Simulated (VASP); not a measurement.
# YN (Fm-3m) in VASP: single point with PBEsol

Aim: the single point of YN with PBEsol.

Everything below comes from runs of VASP 6.6.1. Logs are shortened: lines on timing, memory, paths and dates and some standing lists are left out, and cuts for length are marked.

## 1. The cell of the first run

The structure is cubic, space group Fm-3m (No. 225). Conventional cell: a = 4.856 Å, b = 4.856 Å, c = 4.856 Å, α = 90.00°, β = 90.00°, γ = 90.00°. Y (site symmetry m-3m) has 6 N at 2.43 Å as nearest neighbours. N (site symmetry m-3m) is surrounded by 6 Y at 2.43 Å.

## 2. Single point, PBEsol (cell and atoms relaxed tightly for phonons)

The input, INCAR:

```
ALGO = Normal
EDIFF = 1E-6
ENCUT = 520
GGA = PS
ISIF = 2
ISMEAR = 0
LASPH = T
LCHARG = T
LELF = T
LREAL = F
LVHAR = T
LWAVE = F
NBANDS = 15
NELM = 60
PREC = Accurate
SIGMA = 0.01
```

The input, KPOINTS:

```
k-points
0
Gamma
  12 12 12
```

The input, POSCAR:

```
YN
1.0
    0.0000000000      2.4281564098      2.4281564098
    2.4281564098      0.0000000000      2.4281564098
    2.4281564098      2.4281564098      0.0000000000
Y N
1 1
Direct
    0.0000000000      0.0000000000      0.0000000000
    0.5000000000      0.5000000000      0.5000000000
```

Potentials or basis: VASP PAW PBE potentials, release 64 (Y_sv, N).

The run is started by

```
> cat potpaw_PBE.64/Y_sv/POTCAR potpaw_PBE.64/N/POTCAR > POTCAR
> mpirun -np 1 vasp_std > vasp.out
```

OUTCAR:

```text
EDIFF = 1E-6
   ENCUT = 520
   GGA = PS
   ISIF = 2
   ISMEAR = 0
   LASPH = T
   LREAL = F
   NELM = 60
   PREC = Accurate

 ion  position               nearest neighbor table
   1  0.000  0.000  0.000-   2 2.43   2 2.43   2 2.43   2 2.43   2 2.43   2 2.43
   2  0.500  0.500  0.500-   1 2.43   1 2.43   1 2.43   1 2.43   1 2.43   1 2.43

  LATTYP: Found a face centered cubic cell.
 ALAT       =     4.8563128196

  Lattice vectors:

 A1 = (   0.0000000000,   2.4281564098,   2.4281564098)
 A2 = (   2.4281564098,   0.0000000000,   2.4281564098)
 A3 = (   2.4281564098,   2.4281564098,   0.0000000000)

Analysis of symmetry for initial positions (statically):
=====================================================================
 Subroutine PRICEL returns:
 Original cell was already a primitive cell.

 Routine SETGRP: Setting up the symmetry group for a
 face centered cubic supercell.

 Subroutine GETGRP returns: Found 48 space group operations
 (whereof 48 operations were pure point group operations)
 out of a pool of 48 trial point group operations.

The static configuration has the point symmetry O_h .

Analysis of symmetry for dynamics (positions and initial velocities):
=====================================================================
 Subroutine PRICEL returns:
 Original cell was already a primitive cell.

 Routine SETGRP: Setting up the symmetry group for a
 face centered cubic supercell.

 Subroutine GETGRP returns: Found 48 space group operations
 (whereof 48 operations were pure point group operations)
 out of a pool of 48 trial point group operations.

The dynamic configuration has the point symmetry O_h .

 Subroutine INISYM returns: Found 48 space group operations
 (whereof 48 operations are pure point group operations),
 and found     1 'primitive' translations

----------------------------------------------------------------------------------------

                                     Primitive cell

  volume of cell :      28.6325

  direct lattice vectors                    reciprocal lattice vectors
     0.000000000  2.428156410  2.428156410    -0.205917542  0.205917542  0.205917542
     2.428156410  0.000000000  2.428156410     0.205917542 -0.205917542  0.205917542
     2.428156410  2.428156410  0.000000000     0.205917542  0.205917542 -0.205917542

  length of vectors
     3.433931726  3.433931726  3.433931726     0.356659645  0.356659645  0.356659645

  position of ions in fractional coordinates (direct lattice)
     0.000000000  0.000000000  0.000000000
     0.500000000  0.500000000  0.500000000

  ion indices of the primitive-cell ions
   primitive index   ion index
                 1           1
                 2           2

----------------------------------------------------------------------------------------

 KPOINTS: k-points

Automatic generation of k-mesh.
 Grid dimensions read from file:
 generate k-points for:   12   12   12

 Generating k-lattice:

  Cartesian coordinates                     Fractional coordinates (reciprocal lattice)
    -0.017159795  0.017159795  0.017159795     0.083333333  0.000000000  0.000000000
     0.017159795 -0.017159795  0.017159795     0.000000000  0.083333333  0.000000000
     0.017159795  0.017159795 -0.017159795     0.000000000  0.000000000  0.083333333

  Length of vectors
     0.029721637  0.029721637  0.029721637

  Shift w.r.t. Gamma in fractional coordinates (k-lattice)
     0.000000000  0.000000000  0.000000000

 Subroutine IBZKPT returns following result:
 ===========================================

 Found     72 irreducible k-points:

 Following reciprocal coordinates:
            Coordinates               Weight
  0.000000  0.000000  0.000000      1.000000
  0.083333  0.000000  0.000000      8.000000
  0.166667  0.000000  0.000000      8.000000
  0.250000  0.000000  0.000000      8.000000
  0.333333  0.000000  0.000000      8.000000
  0.416667  0.000000  0.000000      8.000000
[... 16 lines left out ...]
  0.500000  0.166667  0.000000     24.000000
 -0.416667  0.166667  0.000000     24.000000
 [... further k-points ...]
   k-points           NKPTS =     72   k-points in BZ     NKDIM =     72   number of bands    NBANDS=     15
   number of dos      NEDOS =    301   number of ions     NIONS =      2
   total plane-waves  NPLWV =  21952
   dimension x,y,z NGX =    28 NGY =   28 NGZ =   28
   dimension x,y,z NGXF=    56 NGYF=   56 NGZF=   56
   ions per type =               1   1
   NGX,Y,Z   is equivalent  to a cutoff of  13.56, 13.56, 13.56 a.u.
   NGXF,Y,Z  is equivalent  to a cutoff of  27.11, 27.11, 27.11 a.u.
 SYSTEM =  unknown system
   PREC   = accura    normal or accurate (medium, high low for compatibility)
   ISTART =      0    job   : 0-new  1-cont  2-samecut
   ICHARG =      2    charge: 1-file 2-atom 10-const
   ISPIN  =      1    spin polarized calculation?
   LNONCOLLINEAR =      F non collinear calculations
   LSORBIT =      F    spin-orbit coupling
   LASPH  =      T    aspherical Exc in radial PAW
   ENCUT  =  520.0 eV  38.22 Ry    6.18 a.u.   6.38  6.38  6.38*2*pi/ulx,y,z
   NELM   =     60;   NELMIN=  2; NELMDL= -5     # of ELM steps
   EDIFF  = 0.1E-05   stopping-criterion for ELM
   LREAL  =      F    real-space projection
   EDIFFG = 0.1E-04   stopping-criterion for IOM
   NSW    =      0    number of steps for IOM
   IBRION =     -1    ionic relax: 0-MD 1-quasi-New 2-CG
   NFREE  =      0    steps in history (QN), initial steepest desc. (CG)
   ISIF   =      2    stress and relaxation
   ISYM   =      2    0-nonsym 1-usesym 2-fastsym
   POTIM  = 0.5000    time-step for ionic-motion
   TEBEG  =    0.0;   TEEND  =   0.0 temperature during run
   PSTRESS=    0.0 pullay stress
   NELECT =      16.0000    total number of electrons
   NUPDOWN=      -1.0000    fix difference up-down
   EMIN   =  10.00;   EMAX   =-10.00  energy-range for DOS
   EFERMI =   0.00;   METHOD = LEGACY
   ISMEAR =     0;   SIGMA  =   0.01  broadening in eV -4-tet -1-fermi 0-gaus
   EFERMI_NEDOS =   21; number of points for ismear=-14 and -15
   IALGO  =     38    algorithm
   IMIX   =      4    mixing-type and parameters
     AMIX     =   0.40;   BMIX     =  1.00
     AMIX_MAG =   1.60;   BMIX_MAG =  1.00
  volume/ion in A,a.u.               =      14.32        96.61
  Fermi-wavevector in a.u.,A,eV,Ry     =   1.348429  2.548162 24.738949  1.818261
  Thomas-Fermi vector in A             =   2.476099
   LORBIT       =      0    0 simple, 1 ext, 2 COOP (PROOUT), +10 PAW based schemes
   GGA     = PS    functional components
   LHFCALC =     F    Hartree Fock is set to
   AEXX    =    0.0000 exact exchange contribution
   IVDW    =     0    specifies the selected vdW correction
   LEPSILON=     F    determine dielectric tensor
   LRPA    =     F    only Hartree local field effects (RPA)
 non-spin polarized calculation
 Gauss-broadening in eV      SIGMA  =   0.01
  energy-cutoff  :      520.00
  volume of cell :       28.63
 maximum number of plane-waves:       789
 NGX is ok and might be reduce to    28
   NGX = 13   NGY = 13   NGZ = 13

 number of electron      16.0000001 magnetization

 Free energy of the ion-electron system (eV)
  ---------------------------------------------------
  ext. energy  EPLUGINS =         0.00000000
  ---------------------------------------------------
  free energy    TOTEN  =       -19.13114036 eV

  energy without entropy =      -19.13114036  energy(sigma->0) =      -19.13114036

 E-fermi :   4.1625     XC(G=0): -11.5439

 val. band max:        4.1266589704   @ k =   0.0000   0.0000   0.0000
 cond. band min:       4.1985893151   @ k =   0.5000   0.5000   0.0000
 fundamental gap:      0.0719303448
 Fermi energy:         4.1625219131

 k-point     1 :       0.0000    0.0000    0.0000
  band No.  band energies     occupation
      1     -36.4794      2.00000
      2     -16.1296      2.00000
      3     -16.1296      2.00000
      4     -16.1296      2.00000
      5      -8.7909      2.00000
      6       4.1267      2.00000
      7       4.1267      2.00000
      8       4.1267      2.00000
      9       7.2505      0.00000
     10       7.2505      0.00000
     11       7.2505      0.00000
     12       8.3848      0.00000
     13       9.3089      0.00000
     14       9.3089      0.00000
     15      14.8876      0.00000

 k-point     2 :       0.0833    0.0000    0.0000
  band No.  band energies     occupation
      1     -36.4706      2.00000
      2     -16.2271      2.00000
      3     -16.1358      2.00000
      4     -16.1358      2.00000
      5      -8.6577      2.00000
      6       3.6607      2.00000
      7       3.8719      2.00000
      8       3.8719      2.00000
      9       7.3093      0.00000
     10       7.4294      0.00000
     11       7.4294      0.00000
     12       8.8029      0.00000
     13       9.6810      0.00000
     14       9.6810      0.00000
     15      15.3630      0.00000

 k-point     3 :       0.1667    0.0000    0.0000
  band No.  band energies     occupation
      1     -36.4463      2.00000
      2     -16.4797      2.00000
      3     -16.1526      2.00000
      4     -16.1526      2.00000
      5      -8.3030      2.00000
      6       2.6765      2.00000
      7       3.3073      2.00000
      8       3.3073      2.00000
      9       7.4511      0.00000
     10       7.9145      0.00000
     11       7.9145      0.00000
     12       9.7657      0.00000
     13      10.6200      0.00000
     14      10.6200      0.00000
     15      16.5889      0.00000
[... 343 lines left out ...]
 k-point    23 :       0.5000    0.1667    0.0000
  band No.  band energies     occupation
      1     -36.3351      2.00000
      2     -17.2130      2.00000
      3     -16.3869      2.00000
      4     -16.2883      2.00000
      5      -7.2702      2.00000
      6       0.6307      2.00000
      7       2.0589      2.00000
      8       2.2283      2.00000
      9       8.0258      0.00000
     10      10.2637      0.00000
     11      10.9302      0.00000
     12      12.2957      0.00000
     13      13.6092      0.00000
     14      14.6781      0.00000
     15      17.0991      0.00000

 k-point    24 :      -0.4167    0.1667    0.0000
  band No.  band energies     occupation
      1     -36.3328      2.00000
      2     -17.2286      2.00000
      3     -16.4256      2.00000
      4     -16.2605      2.00000
      5      -7.1969      2.00000
      6       0.4967      2.00000
      7       2.0161      2.00000
      8       2.1510      2.00000
      9       9.0586      0.00000
     10       9.5450      0.00000
     11      10.4616      0.00000
     12      12.3690      0.00000
     13      14.4270      0.00000
     14      14.5914      0.00000
     15      17.1114      0.00000

 [... further k-points ...]
[... 5 lines left out ...]
  --------------------------------------------------------------------------------------
  -------------------------------------------------------------------------------------
  Total       -0.0217030     -0.0217030     -0.0217030      0.0000000      0.0000000     -0.0000000
  in kB       -1.2144229     -1.2144229     -1.2144229      0.0000000      0.0000000     -0.0000000
  external PRESSURE =      -1.2144229 kB  Pullay stress =       0.0000000 kB

 VOLUME and BASIS-vectors are now :
 -----------------------------------------------------------------------------
  energy-cutoff  :      520.00
  volume of cell :       28.63
      direct lattice vectors                 reciprocal lattice vectors
     0.000000000  2.428156410  2.428156410    -0.205917542  0.205917542  0.205917542
     2.428156410  0.000000000  2.428156410     0.205917542 -0.205917542  0.205917542
     2.428156410  2.428156410  0.000000000     0.205917542  0.205917542 -0.205917542

 POSITION                                       TOTAL-FORCE (eV/Angst)
 -----------------------------------------------------------------------------------
      0.00000      0.00000      0.00000        -0.000000      0.000000      0.000000
      2.42816      2.42816      2.42816         0.000000     -0.000000     -0.000000
 -----------------------------------------------------------------------------------
    total drift:                                0.000000      0.000000      0.000000

  FREE ENERGIE OF THE ION-ELECTRON SYSTEM (eV)
  ---------------------------------------------------
  free  energy   TOTEN  =       -19.1311403579 eV

  energy  without entropy=      -19.1311403579  energy(sigma->0) =      -19.13114036
```

Wall time 51 s (1 thread of Intel Xeon Platinum 8259CL at 2.50GHz (Skylake/Cascade Lake), shared host); peak memory 0.19 GiB.

Results:

```yaml
Free_energy: -19.1311 eV
Pressure: -0.1 GPa
Band_gap_on_the_k_mesh: 0.07 eV, indirect (least direct gap 0.45 eV)
```

Levels at points of the mesh, in eV from the valence-band top:
```csv
k point,band 6,band 7,band 8,band 9,band 10,band 11
"(0.00, 0.00, 0.00)",0.00,0.00,0.00,3.12,3.12,3.12
"(0.50, 0.00, 0.00)",-4.19,-2.32,-2.32,5.79,6.49,6.49
"(0.50, 0.50, 0.00)",-1.47,-0.37,-0.37,0.07,6.99,7.44
```

Caveat: the PAW data sets were made with another functional, which shifts forces and pressure a little. A k mesh can miss the band edges.
